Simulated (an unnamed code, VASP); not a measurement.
**CeCoGeH: VASP beside the unnamed code**

Aim: how closely do two programs agree when they are given the same cell, functional and k mesh?

Main program and level: unnamed code; plane waves, with VASP 6.6.1 beside it; relaxation of cell and atoms at PBEsol.

In doubt: a part-filled 4f shell, where there is one, can sit in one of many states, so energies may not be the lowest and differences between runs may mislead; derivatives with an open 4f shell can jump between states, which bears on forces and vibrations.

## (1) Set-up

It takes space group P4/nmm (No. 129, tetragonal). The conventional cell has a = 3.958 Å, b = 3.958 Å, c = 7.199 Å, α = 90.00°, β = 90.00°, γ = 90.00°. Nearest to Ce lie 4 H at 2.35 Å. Nearest to Ge lie 4 Co at 2.35 Å. Co has 4 Ge at 2.35 Å nearest. Nearest to H lie 4 Ce at 2.35 Å. Farther neighbours are not listed.

## (2) VASP: relaxation of cell and atoms, PBEsol

The relaxed volume is the usual yardstick between codes: its relative difference is about their pressure difference at one cell divided by the bulk modulus.

Lines of VASP's logs that name or quote its potential files are left out.

INCAR

```
SYSTEM = CeCoGeH
PREC = Accurate
ENCUT = 360
EDIFF = 1E-06
NELM = 120
ISMEAR = 0
SIGMA = 0.1
LREAL = .FALSE.
ALGO = Normal
GGA = PS
NBANDS = 38
ISPIN = 2
MAGMOM = 1 1 0 0 2 2 0 0
LMAXMIX = 6
AMIX = 0.2
BMIX = 1E-04
AMIX_MAG = 0.8
BMIX_MAG = 1E-04
LORBIT = 11
LWAVE = .FALSE.
LCHARG = .FALSE.
KPAR = 3
IBRION = 2
NSW = 30
ISIF = 3
EDIFFG = -0.02
POTIM = 0.4
```

POSCAR

```
CeCoGeH
1.0
    3.9579367179      0.0000000000      0.0000000000
    0.0000000000      3.9579367179      0.0000000000
    0.0000000000      0.0000000000      7.1992821643
Ce Ge Co H
2 2 2 2
Direct
    0.0000000000      0.5000000000      0.3249079940
    0.5000000000      0.0000000000      0.6750920060
    0.0000000000      0.5000000000      0.8227839477
    0.5000000000      0.0000000000      0.1772160523
    0.5000000000      0.5000000000      0.0000000000
    0.0000000000      0.0000000000      0.0000000000
    0.0000000000      0.0000000000      0.5000000000
    0.5000000000      0.5000000000      0.5000000000
```

KPOINTS

```
Automatic mesh
0
Gamma
5 5 3
0 0 0
```

The projector-augmented-wave data sets are Ce, Ge, Co and H (PBE family, release 64).

The run is started by

```
mpirun -np 3 vasp_std
```

Numbers of over 12 decimals in the logs are rounded to 6 here.

What it wrote:

```text
[banner, memory and clock lines left out]
running    3 mpi-ranks, on    1 nodes
 distrk:  each k-point on    1 cores,    3 groups
 distr:  one band on    1 cores,    1 groups

 POSCAR found type information on POSCAR CeGeCoH
 POSCAR found :  4 types and       8 ions
|                                                                             |
|               ----> ADVICE to this user running VASP <----                  |
|                                                                             |
|     You enforced a specific xc type in the INCAR file but a different       |
|     [... a line on the potential file left out ...]
|     I HOPE YOU KNOW WHAT YOU ARE DOING!                                     |
|                                                                             |

 LDA part: xc-table for (Slater+PW92), standard interpolation
 POSCAR, INCAR and KPOINTS ok, starting setup
 FFT: planning ... GRIDC
 FFT: planning ... GRID_SOFT
 FFT: planning ... GRID
 WAVECAR not read
 entering main loop
       N       E                     dE             d eps       ncg     rms          rms(c)
DAV:   1     0.393361690059E+03    0.39336E+03   -0.16262E+04  1824   0.124E+03
DAV:   2     0.289295435495E+02   -0.36443E+03   -0.34016E+03  2112   0.294E+02
DAV:   3    -0.501180256682E+02   -0.79048E+02   -0.74610E+02  2380   0.141E+02
DAV:   4    -0.563347922158E+02   -0.62168E+01   -0.59308E+01  3040   0.404E+01
DAV:   5    -0.568756363185E+02   -0.54084E+00   -0.53572E+00  3328   0.108E+01    0.342E+01
DAV:   6    -0.830733285280E+02   -0.26198E+02   -0.42397E+02  3328   0.150E+02    0.487E+01
DAV:   7    -0.541532089483E+02    0.28920E+02   -0.87083E+01  2842   0.797E+01    0.215E+01
DAV:   8    -0.522261365564E+02    0.19271E+01   -0.70373E+01  3022   0.512E+01    0.339E+01
DAV:   9    -0.507754027281E+02    0.14507E+01   -0.31958E+01  3114   0.409E+01    0.101E+01
DAV:  10    -0.505293584411E+02    0.24604E+00   -0.33659E+00  3096   0.106E+01    0.673E+00
DAV:  11    -0.504099532828E+02    0.11941E+00   -0.48083E-01  3298   0.354E+00    0.501E+00
DAV:  12    -0.501982659464E+02    0.21169E+00   -0.73471E-01  3058   0.410E+00    0.182E+00
DAV:  13    -0.502033154849E+02   -0.50495E-02   -0.77966E-02  3482   0.140E+00    0.137E+00
DAV:  14    -0.502068541804E+02   -0.35387E-02   -0.13757E-02  3066   0.663E-01    0.992E-01
DAV:  15    -0.502135903181E+02   -0.67361E-02   -0.27908E-02  3168   0.969E-01    0.777E-01
DAV:  16    -0.502124991721E+02    0.10911E-02   -0.81560E-03  3144   0.533E-01    0.467E-01
DAV:  17    -0.502140152733E+02   -0.15161E-02   -0.49593E-03  3224   0.437E-01    0.346E-01
DAV:  18    -0.502143917763E+02   -0.37650E-03   -0.84941E-03  2968   0.512E-01    0.971E-02
DAV:  19    -0.502145990142E+02   -0.20724E-03   -0.12247E-03  3224   0.183E-01    0.504E-02
DAV:  20    -0.502146496939E+02   -0.50680E-04   -0.27180E-04  3008   0.844E-02    0.432E-02
DAV:  21    -0.502146488992E+02    0.79472E-06   -0.10950E-04  2864   0.560E-02    0.251E-02
DAV:  22    -0.502146471681E+02    0.17311E-05   -0.19399E-05  2568   0.312E-02    0.132E-02
DAV:  23    -0.502146463932E+02    0.77495E-06   -0.12688E-05  2544   0.202E-02    0.373E-03
DAV:  24    -0.502146465759E+02   -0.18269E-06   -0.14313E-06  1622   0.993E-03
   1 F= -.50214647E+02 E0= -.50199592E+02  d E =-.502146E+02  mag=    -0.0004
 curvature:   0.00 expect dE= 0.000E+00 dE for cont linesearch  0.000E+00
 trial: gam= 0.00000 g(F)=  0.923E-07 g(S)=  0.402E-04 ort = 0.000E+00 (trialstep = 0.100E+01)
 search vector abs. value=  0.403E-04
 reached required accuracy - stopping structural energy minimisation
```

Parts of OUTCAR (step 2):

```text
ion  position               nearest neighbor table
   1  0.000  0.500  0.325-   4 2.99   4 2.99   4 2.99   4 2.99   6 3.06   6 3.06   5 3.06   5 3.06

  LATTYP: Found a simple tetragonal cell.
 ALAT       =     3.9579367179
 C/A-ratio  =     1.8189482747

 Subroutine GETGRP returns: Found 16 space group operations
 (whereof  8 operations were pure point group operations)

The static configuration has the point symmetry D_2d.
 The point group associated with its full space group is D_4h.

 Found     12 irreducible k-points:

   k-points           NKPTS =     12   k-points in BZ     NKDIM =     12   number of bands    NBANDS=     38

   dimension x,y,z NGX =    24 NGY =   24 NGZ =   48
   dimension x,y,z NGXF=    48 NGYF=   48 NGZF=   96

   ENCUT  =  360.0 eV  26.46 Ry    5.14 a.u.   6.12  6.12 11.14*2*pi/ulx,y,z

   NELECT =      52.0000    total number of electrons

 k-points in reciprocal lattice and weights: Automatic mesh
   0.00000000  0.00000000  0.00000000       0.013
   0.20000000  0.00000000  0.00000000       0.053
   0.40000000  0.00000000  0.00000000       0.053
   0.20000000  0.20000000  0.00000000       0.053
   0.40000000  0.20000000  0.00000000       0.107
   0.40000000  0.40000000  0.00000000       0.053
   0.00000000  0.00000000  0.33333333       0.027
   0.20000000  0.00000000  0.33333333       0.107
   0.40000000  0.00000000  0.33333333       0.107
   0.20000000  0.20000000  0.33333333       0.107
   0.40000000  0.20000000  0.33333333       0.213
   0.40000000  0.40000000  0.33333333       0.107

 average (electrostatic) potential at core
       1 -75.9323       2 -75.9323       3 -27.6244       4 -27.6244       5 -80.1088
       6 -80.1088       7 -27.7879       8 -27.7879

 E-fermi :   8.0023

 spin component 1
 k-point     1 :       0.0000    0.0000    0.0000
  band No.  band energies     occupation
    ...
     23       7.3134      1.00000
     24       7.4070      1.00000
     25       7.7298      0.99994
     26       7.7697      0.99950
     27       7.9306      0.84439
     28       8.0960      0.09248
     29       8.0960      0.09248
     30       8.3302      0.00000
     31       8.3302      0.00000
     32       8.3508      0.00000
    ...

 k-point     2 :       0.2000    0.0000    0.0000
  band No.  band energies     occupation
    ...
     22       6.9438      1.00000
     23       7.0876      1.00000
     24       7.3816      1.00000
     25       7.5170      1.00000
     26       7.8975      0.93083
     27       8.0835      0.12517
     28       8.0911      0.10457
     29       8.2693      0.00008
     30       8.3063      0.00001
     31       8.3401      0.00000
    ...

 k-point     3 :       0.4000    0.0000    0.0000
  band No.  band energies     occupation
    ...
     22       6.5780      1.00000
     23       6.5798      1.00000
     24       6.8524      1.00000
     25       7.7057      0.99999
     26       7.9248      0.86341
     27       8.0894      0.10896
     28       8.1768      0.00678
     29       8.2763      0.00005
     30       8.2906      0.00002
     31       8.3186      0.00000
    ...

 k-point     4 :       0.2000    0.2000    0.0000
  band No.  band energies     occupation
    ...
     22       6.8721      1.00000
     23       6.9799      1.00000
     24       7.1226      1.00000
     25       7.3703      1.00000
     26       7.7012      0.99999
     27       8.1341      0.03111
     28       8.2648      0.00010
     29       8.2718      0.00007
     30       8.3171      0.00000
     31       8.3210      0.00000
    ...

 k-point     5 :       0.4000    0.2000    0.0000
  band No.  band energies     occupation
    ...
     22       6.5355      1.00000
     23       6.7158      1.00000
     24       6.8027      1.00000
     25       7.3428      1.00000
     26       7.6658      1.00000
     27       8.2340      0.00052
     28       8.2807      0.00004
     29       8.2952      0.00002
     30       8.3061      0.00001
     31       8.3335      0.00000
    ...

 k-point     6 :       0.4000    0.4000    0.0000
  band No.  band energies     occupation
    ...
     22       6.2697      1.00000
     23       6.7478      1.00000
     24       6.9928      1.00000
     25       7.0795      1.00000
     26       7.4606      1.00000
     27       8.2300      0.00064
     28       8.2729      0.00006
     29       8.2743      0.00006
     30       8.3256      0.00000
     31       8.3522      0.00000
    ...

  Total        0.0592315      0.0592315     -0.0362834      0.0000000      0.0000000      0.0000000
  in kB        0.8414659      0.8414659     -0.5154562      0.0000000      0.0000000      0.0000000
  external PRESSURE =       0.3891585 kB  Pullay stress =       0.0000000 kB

  energy-cutoff  :      360.00
  volume of cell :      112.78
      direct lattice vectors                 reciprocal lattice vectors
     3.957936718  0.000000000  0.000000000     0.252656895  0.000000000  0.000000000
     0.000000000  3.957936718  0.000000000     0.000000000  0.252656895  0.000000000
     0.000000000  0.000000000  7.199282164     0.000000000  0.000000000  0.138902737

 POSITION                                       TOTAL-FORCE (eV/Angst)
 -----------------------------------------------------------------------------------
      0.00000      1.97897      2.33910         0.000000      0.000000     -0.001090
      1.97897      0.00000      4.86018         0.000000      0.000000      0.001090
      0.00000      1.97897      5.92345         0.000000     -0.000000     -0.000093
      1.97897      0.00000      1.27583         0.000000      0.000000      0.000093
      1.97897      1.97897      0.00000        -0.000000     -0.000000      0.000000
      0.00000      0.00000      0.00000         0.000000      0.000000      0.000000
      0.00000      0.00000      3.59964         0.000000      0.000000      0.000000
      1.97897      1.97897      3.59964         0.000000     -0.000000      0.000000
 -----------------------------------------------------------------------------------
    total drift:                                0.000000     -0.000000     -0.000000

  FREE ENERGIE OF THE ION-ELECTRON SYSTEM (eV)
  ---------------------------------------------------
  free  energy   TOTEN  =       -50.2146465759 eV

  energy  without entropy=      -50.1845376420  energy(sigma->0) =      -50.19959211

 reached required accuracy - stopping structural energy minimisation

 total charge
# of ion       s       p       d       f       tot
--------------------------------------------------
    1        2.000   5.717   0.951   0.962   9.630
    2        2.000   5.717   0.951   0.962   9.630
    3        1.144   1.340   0.105   0.000   2.589
    4        1.144   1.340   0.105   0.000   2.589
    5        0.444   0.519   7.400   0.000   8.363
    6        0.444   0.519   7.400   0.000   8.363
    7        0.534   0.007   0.000   0.000   0.540
    8        0.534   0.007   0.000   0.000   0.540
--------------------------------------------------
tot          8.244  15.165  16.912   1.923  42.244

 magnetization (x)
# of ion       s       p       d       f       tot
--------------------------------------------------
    1       -0.000   0.000   0.000  -0.000  -0.000
    2       -0.000   0.000   0.000  -0.000  -0.000
    3       -0.000   0.000  -0.000   0.000   0.000
    4       -0.000   0.000  -0.000   0.000   0.000
    5        0.000  -0.000   0.000   0.000   0.000
    6        0.000  -0.000   0.000   0.000   0.000
    7       -0.000   0.000   0.000   0.000  -0.000
    8       -0.000   0.000   0.000   0.000  -0.000
--------------------------------------------------
tot         -0.000   0.000   0.000  -0.000   0.000

[... 6 further parts left out ...]
```

The moments of VASP's start collapse, so its state is non-magnetic. Without U or exact exchange, f electrons of an open shell come out too delocalised. The data set Ge keeps the semicore shell frozen, which is cheaper and a little less accurate.

[end of part 1 of 2]

[Lines on the potential files, build, host, timing and source positions are cut from VASP's logs without a mark.]

[Logs are printed without paths, hosts, clocks, repeated set-up lines and the standing remarks that a program may print on its own settings, such as how far it seeks lower states.]

[Hosts, paths, dates, database ids (printed as entryN), source tags and the programs' standing remarks are cut or masked in the printed files.]
